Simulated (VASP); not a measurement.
# RuRh (P-6m2) in VASP: single point with r2SCAN

Aim: the single point of RuRh with r2SCAN.

Program: VASP 6.6.1. These are calculated values, not measurements. Logs are shortened: lines on timing, memory, paths and dates and some standing lists are left out, and cuts for length are marked.

### Step 1. The structure

It takes space group P-6m2 (No. 187, hexagonal). The conventional cell has a = 2.709 Å, b = 2.709 Å, c = 4.298 Å, α = 90.00°, β = 90.00°, γ = 120.00°. Around Ru (site symmetry -6m2) lie 6 Rh at 2.66 Å and 6 Ru at 2.71 Å. Around Rh (site symmetry -6m2) lie 6 Ru at 2.66 Å and 6 Rh at 2.71 Å.

The cell comes from a database or a generator and needn't be the stable form of this composition.

### Step 2. Single point, r2SCAN

Input file POSCAR:

```
RuRh
1.0
    2.7094150211      0.0000000000      0.0000000000
   -1.3547075106      2.3464222377      0.0000000000
    0.0000000000      0.0000000000      4.2983681000
Ru Rh
1 1
Direct
    0.0000000000      0.0000000000      0.5000000000
    0.6666666667      0.3333333333      0.0000000000
```

Input file INCAR.step1:

```
PREC = Accurate ; ENCUT = 520
ISMEAR = 0 ; SIGMA = 0.15
LREAL = False ; LASPH = True
NELM = 100 ; NBANDS = 22
GGA = PE ; ALGO = Normal
EDIFF = 1E-4 ; LWAVE = True
LCHARG = False
```

Input file INCAR.step2:

```
PREC = Accurate ; ENCUT = 520
EDIFF = 1E-7 ; ISMEAR = 0
SIGMA = 0.15 ; LREAL = False
LASPH = True ; NELM = 100
ALGO = Normal ; ISIF = 2
LWAVE = False ; LCHARG = False
METAGGA = R2SCAN ; LMIXTAU = True
NBANDS = 22 ; ISTART = 1
```

Input file KPOINTS:

```
regular mesh
0
Gamma
  21 21 12
```

Potentials or basis: VASP PAW PBE potentials, release 64 (Ru_pv, Rh_pv).

The run is started by

```sh
cat potpaw_PBE.64/Ru_pv/POTCAR potpaw_PBE.64/Rh_pv/POTCAR > POTCAR
cp INCAR.step1 INCAR
mpirun -np 1 vasp_std > vasp.out
cp INCAR.step2 INCAR
mpirun -np 1 vasp_std > vasp.out
```

OUTCAR:

```text
PREC = Accurate
   ENCUT = 520
   EDIFF = 1E-7
   ISMEAR = 0
   LREAL = False
   LASPH = True
   NELM = 100
   ISIF = 2
   METAGGA = R2SCAN
   ISTART = 1

 ion  position               nearest neighbor table
   1  0.000  0.000  0.500-   2 2.66   2 2.66   2 2.66   2 2.66   2 2.66   2 2.66
   2  0.667  0.333  0.000-   1 2.66   1 2.66   1 2.66   1 2.66   1 2.66   1 2.66

  LATTYP: Found a hexagonal cell.
 ALAT       =     2.7094150211
 C/A-ratio  =     1.5864561415

  Lattice vectors:

 A1 = (   2.7094150211,   0.0000000000,   0.0000000000)
 A2 = (  -1.3547075106,   2.3464222377,   0.0000000000)
 A3 = (   0.0000000000,   0.0000000000,   4.2983681000)

Analysis of symmetry for initial positions (statically):
=====================================================================
 Subroutine PRICEL returns:
 Original cell was already a primitive cell.

 Routine SETGRP: Setting up the symmetry group for a
 hexagonal supercell.

 Subroutine GETGRP returns: Found 12 space group operations
 (whereof 12 operations were pure point group operations)
 out of a pool of 24 trial point group operations.

The static configuration has the point symmetry D_3h.

Analysis of symmetry for dynamics (positions and initial velocities):
=====================================================================
 Subroutine PRICEL returns:
 Original cell was already a primitive cell.

 Routine SETGRP: Setting up the symmetry group for a
 hexagonal supercell.

 Subroutine GETGRP returns: Found 12 space group operations
 (whereof 12 operations were pure point group operations)
 out of a pool of 24 trial point group operations.

The dynamic configuration has the point symmetry D_3h.

 Subroutine INISYM returns: Found 12 space group operations
 (whereof 12 operations are pure point group operations),
 and found     1 'primitive' translations

----------------------------------------------------------------------------------------

                                     Primitive cell

  volume of cell :      27.3266

  direct lattice vectors                    reciprocal lattice vectors
     2.709415021  0.000000000  0.000000000     0.369083360  0.213090377  0.000000000
    -1.354707511  2.346422238  0.000000000     0.000000000  0.426180755  0.000000000
     0.000000000  0.000000000  4.298368100     0.000000000  0.000000000  0.232646432

  length of vectors
     2.709415021  2.709415021  4.298368100     0.426180755  0.426180755  0.232646432

  position of ions in fractional coordinates (direct lattice)
     0.000000000  0.000000000  0.500000000
     0.666666667  0.333333333  0.000000000

  ion indices of the primitive-cell ions
   primitive index   ion index
                 1           1
                 2           2

----------------------------------------------------------------------------------------

 KPOINTS: regular mesh

Automatic generation of k-mesh.
 Grid dimensions read from file:
 generate k-points for:   21   21   12

 Generating k-lattice:

  Cartesian coordinates                     Fractional coordinates (reciprocal lattice)
     0.017575398  0.010147161  0.000000000     0.047619048 -0.000000000  0.000000000
     0.000000000  0.020294322  0.000000000     0.000000000  0.047619048  0.000000000
     0.000000000  0.000000000  0.019387203     0.000000000  0.000000000  0.083333333

  Length of vectors
     0.020294322  0.020294322  0.019387203

  Shift w.r.t. Gamma in fractional coordinates (k-lattice)
     0.000000000  0.000000000  0.000000000

 Subroutine IBZKPT returns following result:
 ===========================================

 Found    336 irreducible k-points:

 Following reciprocal coordinates:
            Coordinates               Weight
  0.000000  0.000000  0.000000      1.000000
  0.047619  0.000000  0.000000      6.000000
  0.095238  0.000000  0.000000      6.000000
  0.142857  0.000000  0.000000      6.000000
  0.190476  0.000000  0.000000      6.000000
  0.238095  0.000000  0.000000      6.000000
[... 16 lines left out ...]
  0.142857  0.095238  0.000000     12.000000
  0.190476  0.095238  0.000000     12.000000
 [... further k-points ...]
   k-points           NKPTS =    336   k-points in BZ     NKDIM =    336   number of bands    NBANDS=     22
   number of dos      NEDOS =    301   number of ions     NIONS =      2
   total plane-waves  NPLWV =  12800
   dimension x,y,z NGX =    20 NGY =   20 NGZ =   32
   dimension x,y,z NGXF=    40 NGYF=   40 NGZF=   64
   ions per type =               1   1
   NGX,Y,Z   is equivalent  to a cutoff of  12.27, 12.27, 12.38 a.u.
   NGXF,Y,Z  is equivalent  to a cutoff of  24.54, 24.54, 24.75 a.u.
 SYSTEM =  unknown system
   PREC   = accura    normal or accurate (medium, high low for compatibility)
   ISTART =      1    job   : 0-new  1-cont  2-samecut
   ICHARG =      0    charge: 1-file 2-atom 10-const
   ISPIN  =      1    spin polarized calculation?
   LNONCOLLINEAR =      F non collinear calculations
   LSORBIT =      F    spin-orbit coupling
   LASPH  =      T    aspherical Exc in radial PAW
   ENCUT  =  520.0 eV  38.22 Ry    6.18 a.u.   5.04  5.04  7.99*2*pi/ulx,y,z
   NELM   =    100;   NELMIN=  2; NELMDL=  0     # of ELM steps
   EDIFF  = 0.1E-06   stopping-criterion for ELM
   LREAL  =      F    real-space projection
   EDIFFG = 0.1E-05   stopping-criterion for IOM
   NSW    =      0    number of steps for IOM
   IBRION =     -1    ionic relax: 0-MD 1-quasi-New 2-CG
   NFREE  =      0    steps in history (QN), initial steepest desc. (CG)
   ISIF   =      2    stress and relaxation
   ISYM   =      2    0-nonsym 1-usesym 2-fastsym
   POTIM  = 0.5000    time-step for ionic-motion
   TEBEG  =    0.0;   TEEND  =   0.0 temperature during run
   PSTRESS=    0.0 pullay stress
   NELECT =      29.0000    total number of electrons
   NUPDOWN=      -1.0000    fix difference up-down
   EMIN   =  10.00;   EMAX   =-10.00  energy-range for DOS
   EFERMI =   0.00;   METHOD = LEGACY
   ISMEAR =     0;   SIGMA  =   0.15  broadening in eV -4-tet -1-fermi 0-gaus
   EFERMI_NEDOS =   21; number of points for ismear=-14 and -15
   IALGO  =     38    algorithm
   IMIX   =      4    mixing-type and parameters
     AMIX     =   0.40;   BMIX     =  1.00
     AMIX_MAG =   1.60;   BMIX_MAG =  1.00
  volume/ion in A,a.u.               =      13.66        92.20
  Fermi-wavevector in a.u.,A,eV,Ry     =   1.669856  3.155571 37.938752  2.788420
  Thomas-Fermi vector in A             =   2.755456
   LORBIT       =      0    0 simple, 1 ext, 2 COOP (PROOUT), +10 PAW based schemes
   METAGGA = R2SCAN    functional components
   LHFCALC =     F    Hartree Fock is set to
   AEXX    =    0.0000 exact exchange contribution
   IVDW    =     0    specifies the selected vdW correction
   LEPSILON=     F    determine dielectric tensor
   LRPA    =     F    only Hartree local field effects (RPA)
 non-spin polarized calculation
 Gauss-broadening in eV      SIGMA  =   0.15
  energy-cutoff  :      520.00
  volume of cell :       27.33
 maximum number of plane-waves:       756
   NGX = 11   NGY = 11   NGZ = 15

 number of electron      28.9999997 magnetization

 Free energy of the ion-electron system (eV)
  ---------------------------------------------------
  ext. energy  EPLUGINS =         0.00000000
  ---------------------------------------------------
  free energy    TOTEN  =       -49.51476305 eV

  energy without entropy =      -49.49248386  energy(sigma->0) =      -49.50362345

 E-fermi :  12.4086     XC(G=0): -15.3183

 val. band max:       12.4066173929   @ k =   0.2857   0.0000   0.5000
 cond. band min:      12.4107599089   @ k =   0.3333   0.2381   0.1667
 fundamental gap:      0.0041425159
 Fermi energy:        12.4086340080

 k-point     1 :       0.0000    0.0000    0.0000
  band No.  band energies     occupation
      1     -36.1831      2.00000
      2     -35.7088      2.00000
      3     -35.7088      2.00000
      4     -32.1177      2.00000
      5     -31.6675      2.00000
      6     -31.6675      2.00000
[... 14 lines left out ...]
     21      28.3446      0.00000
     22      29.5021      0.00000

 k-point     2 :       0.0476    0.0000    0.0000
  band No.  band energies     occupation
      1     -36.1802      2.00000
      2     -35.7216      2.00000
      3     -35.7119      2.00000
      4     -32.1167      2.00000
      5     -31.6856      2.00000
      6     -31.6717      2.00000
[... 14 lines left out ...]
     21      28.4783      0.00000
     22      29.5021      0.00000

 k-point     3 :       0.0952    0.0000    0.0000
  band No.  band energies     occupation
      1     -36.1721      2.00000
      2     -35.7585      2.00000
      3     -35.7208      2.00000
      4     -32.1137      2.00000
      5     -31.7381      2.00000
      6     -31.6837      2.00000
[... 14 lines left out ...]
     21      28.8183      0.00000
     22      29.5021      0.00000

 k-point     4 :       0.1429    0.0000    0.0000
  band No.  band energies     occupation
      1     -36.1592      2.00000
      2     -35.8160      2.00000
      3     -35.7348      2.00000
      4     -32.1090      2.00000
      5     -31.8198      2.00000
      6     -31.7024      2.00000
[... 14 lines left out ...]
     21      29.0693      0.00000
     22      29.5022      0.00000

 k-point     5 :       0.1905    0.0000    0.0000
  band No.  band energies     occupation
      1     -36.1428      2.00000
      2     -35.8889      2.00000
      3     -35.7525      2.00000
      4     -32.1031      2.00000
      5     -31.9227      2.00000
      6     -31.7262      2.00000
[... 417 lines left out ...]
 k-point    22 :       0.0952    0.0952    0.0000
  band No.  band energies     occupation
      1     -36.1519      2.00000
      2     -35.8451      2.00000
      3     -35.7459      2.00000
      4     -32.1064      2.00000
      5     -31.8609      2.00000
      6     -31.7178      2.00000
[... 14 lines left out ...]
     21      29.1560      0.00000
     22      29.5020      0.00000

 k-point    23 :       0.1429    0.0952    0.0000
  band No.  band energies     occupation
      1     -36.1362      2.00000
      2     -35.9109      2.00000
      3     -35.7666      2.00000
      4     -32.1007      2.00000
      5     -31.9536      2.00000
      6     -31.7459      2.00000
[... 14 lines left out ...]
     21      28.5654      0.00000
     22      29.5010      0.00000

 k-point    24 :       0.1905    0.0952    0.0000
  band No.  band energies     occupation
      1     -36.1185      2.00000
      2     -35.9842      2.00000
      3     -35.7900      2.00000
      4     -32.0942      2.00000
      5     -32.0566      2.00000
      6     -31.7777      2.00000
[... 14 lines left out ...]
     21      27.1020      0.00000
     22      28.7875      0.00000

 [... further k-points ...]

------------------------ aborting loop because EDIFF is reached ----------------------------------------

  FORCE on cell =-STRESS in cart. coord.  units (eV):
  Direction    XX          YY          ZZ          XY          YZ          ZX
  --------------------------------------------------------------------------------------
  -------------------------------------------------------------------------------------
  Total       -0.0702777     -0.0702777      0.1045761      0.0000000      0.0000000      0.0000000
  in kB       -4.1204344     -4.1204344      6.1313745      0.0000000      0.0000000      0.0000000
  external PRESSURE =      -0.7031648 kB  Pullay stress =       0.0000000 kB

 VOLUME and BASIS-vectors are now :
 -----------------------------------------------------------------------------
  energy-cutoff  :      520.00
  volume of cell :       27.33
      direct lattice vectors                 reciprocal lattice vectors
     2.709415021  0.000000000  0.000000000     0.369083360  0.213090377  0.000000000
    -1.354707511  2.346422238  0.000000000     0.000000000  0.426180755  0.000000000
     0.000000000  0.000000000  4.298368100     0.000000000  0.000000000  0.232646432

 POSITION                                       TOTAL-FORCE (eV/Angst)
 -----------------------------------------------------------------------------------
      0.00000      0.00000      2.14918        -0.000000      0.000000      0.000000
      1.35471      0.78214      0.00000         0.000000     -0.000000      0.000000
 -----------------------------------------------------------------------------------
    total drift:                               -0.000000      0.000000      0.000000

  FREE ENERGIE OF THE ION-ELECTRON SYSTEM (eV)
  ---------------------------------------------------
  free  energy   TOTEN  =       -49.5147630475 eV

  energy  without entropy=      -49.4924838624  energy(sigma->0) =      -49.50362345
```

It took 4.8 min on 1 thread of Intel Xeon 6975P-C (Granite Rapids), shared host; peak memory 0.3 GiB.

Results:

| Property | Result |
| --- | --- |
| Free energy | -49.5148 eV |
| Pressure | -0.1 GPa |
| Band gap on the k mesh | none (metal or under the smearing width) |

Caveat: the PAW data sets were made with another functional, which shifts forces and pressure a little.
